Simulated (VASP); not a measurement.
## TiB: energy above the lowest point against volume scale, fitted and tested on a withheld row

System: TiB, 4 Ti and 4 B in the cell, space group Pnma. From the study “TiB: structure and properties in VASP”.

Method: SCAN; plane waves and PAW (Ti_sv, B) (VASP 6.6.1). Settings shared by all rows: PAW datasets (Ti_sv, B), PAW release PBE 64, 4×7×5 k-mesh, ENCUT 420 eV, ISMEAR 0, SIGMA 0.05 eV. The k-sampling is coarse for a metal, so the Fermi level, pressures and the shape of the cell carry errors. No search among competing phases was made, and a listed structure need not be the one stable at ambient conditions. All values are for a static lattice at zero temperature.

Computed values, one withheld:

| volume scale | energy above the lowest point (meV/atom) |
| --- | --- |
| 0.94 | 26.91 |
| 0.96 | 11.04 |
| 0.98 | ? |
| 1 | 0.00 |
| 1.02 | 3.45 |
| 1.04 | 12.30 |
| 1.06 | 25.52 |

**Question.** What energy above the lowest point should the row at volume scale = 0.98 hold? Fit a suitable law to the other rows.

**Law.** Energy against volume follows the Birch–Murnaghan form, which is a polynomial in the Eulerian strain: third order, a cubic in t = (V/1)^(−2/3) − 1. In symbols, E = c0 + c1 t + c2 t² + c3 t³, with energy above the lowest point in meV/atom.

**Fit.** Least squares on 6 rows gives c0 = 0.010181, c1 = -53.944, c2 = 16311.3 and c3 = 3451.77.

```
volume scale          t  computed     fit  computed − fit
        0.94   0.042113     26.91  26.924          -0.014
        0.96   0.027588     11.04  11.009           0.031
           1          0      0.00   0.010          -0.010
        1.02  -0.013115      3.45   3.515          -0.065
        1.04  -0.025808     12.30  12.207           0.093
        1.06  -0.038101     25.52  25.554          -0.034
```

The slope vanishes at t = 0.001653, so the minimum lies at V = 1 × (1 + t)^(−3/2) = 0.9975.

Shape and fractional positions are held, so this modulus can lie above that of a cell free to relax.

**Prediction.** At volume scale = 0.98, t = 0.01356, so the law predicts 2.286 meV/atom. The computed value is 2.33 meV/atom, 0.044 above the prediction. The row lies between fitted rows, so this is an interpolation. The miss is about equal to the rms residual of the fit, 0.050.

Measured cost of this study's runs, whether or not they are used above (VASP, SCF, SCAN, TiB, 8 atoms, k-mesh 4×7×5, cutoff 420 eV): 7 runs, 52 to 84 s each, on 4 MPI ranks of Intel Xeon 6975P-C (Granite Rapids), shared host.

[Lines on the potential files, build, host, timing and source positions are cut from VASP's logs without a mark.]

[Logs are printed without paths, hosts, clocks, repeated set-up lines and the standing remarks that a program may print on its own settings, such as how far it seeks lower states.]

[Hosts, paths, dates, database ids (printed as entryN), source tags and the programs' standing remarks are cut or masked in the printed files.]

[A measured line is paired with the nearest computed mode of its activity, which favours agreement.]

[In band tables of VASP the shares of atoms and orbitals are scaled to a sum of 1 inside the atoms' spheres.]
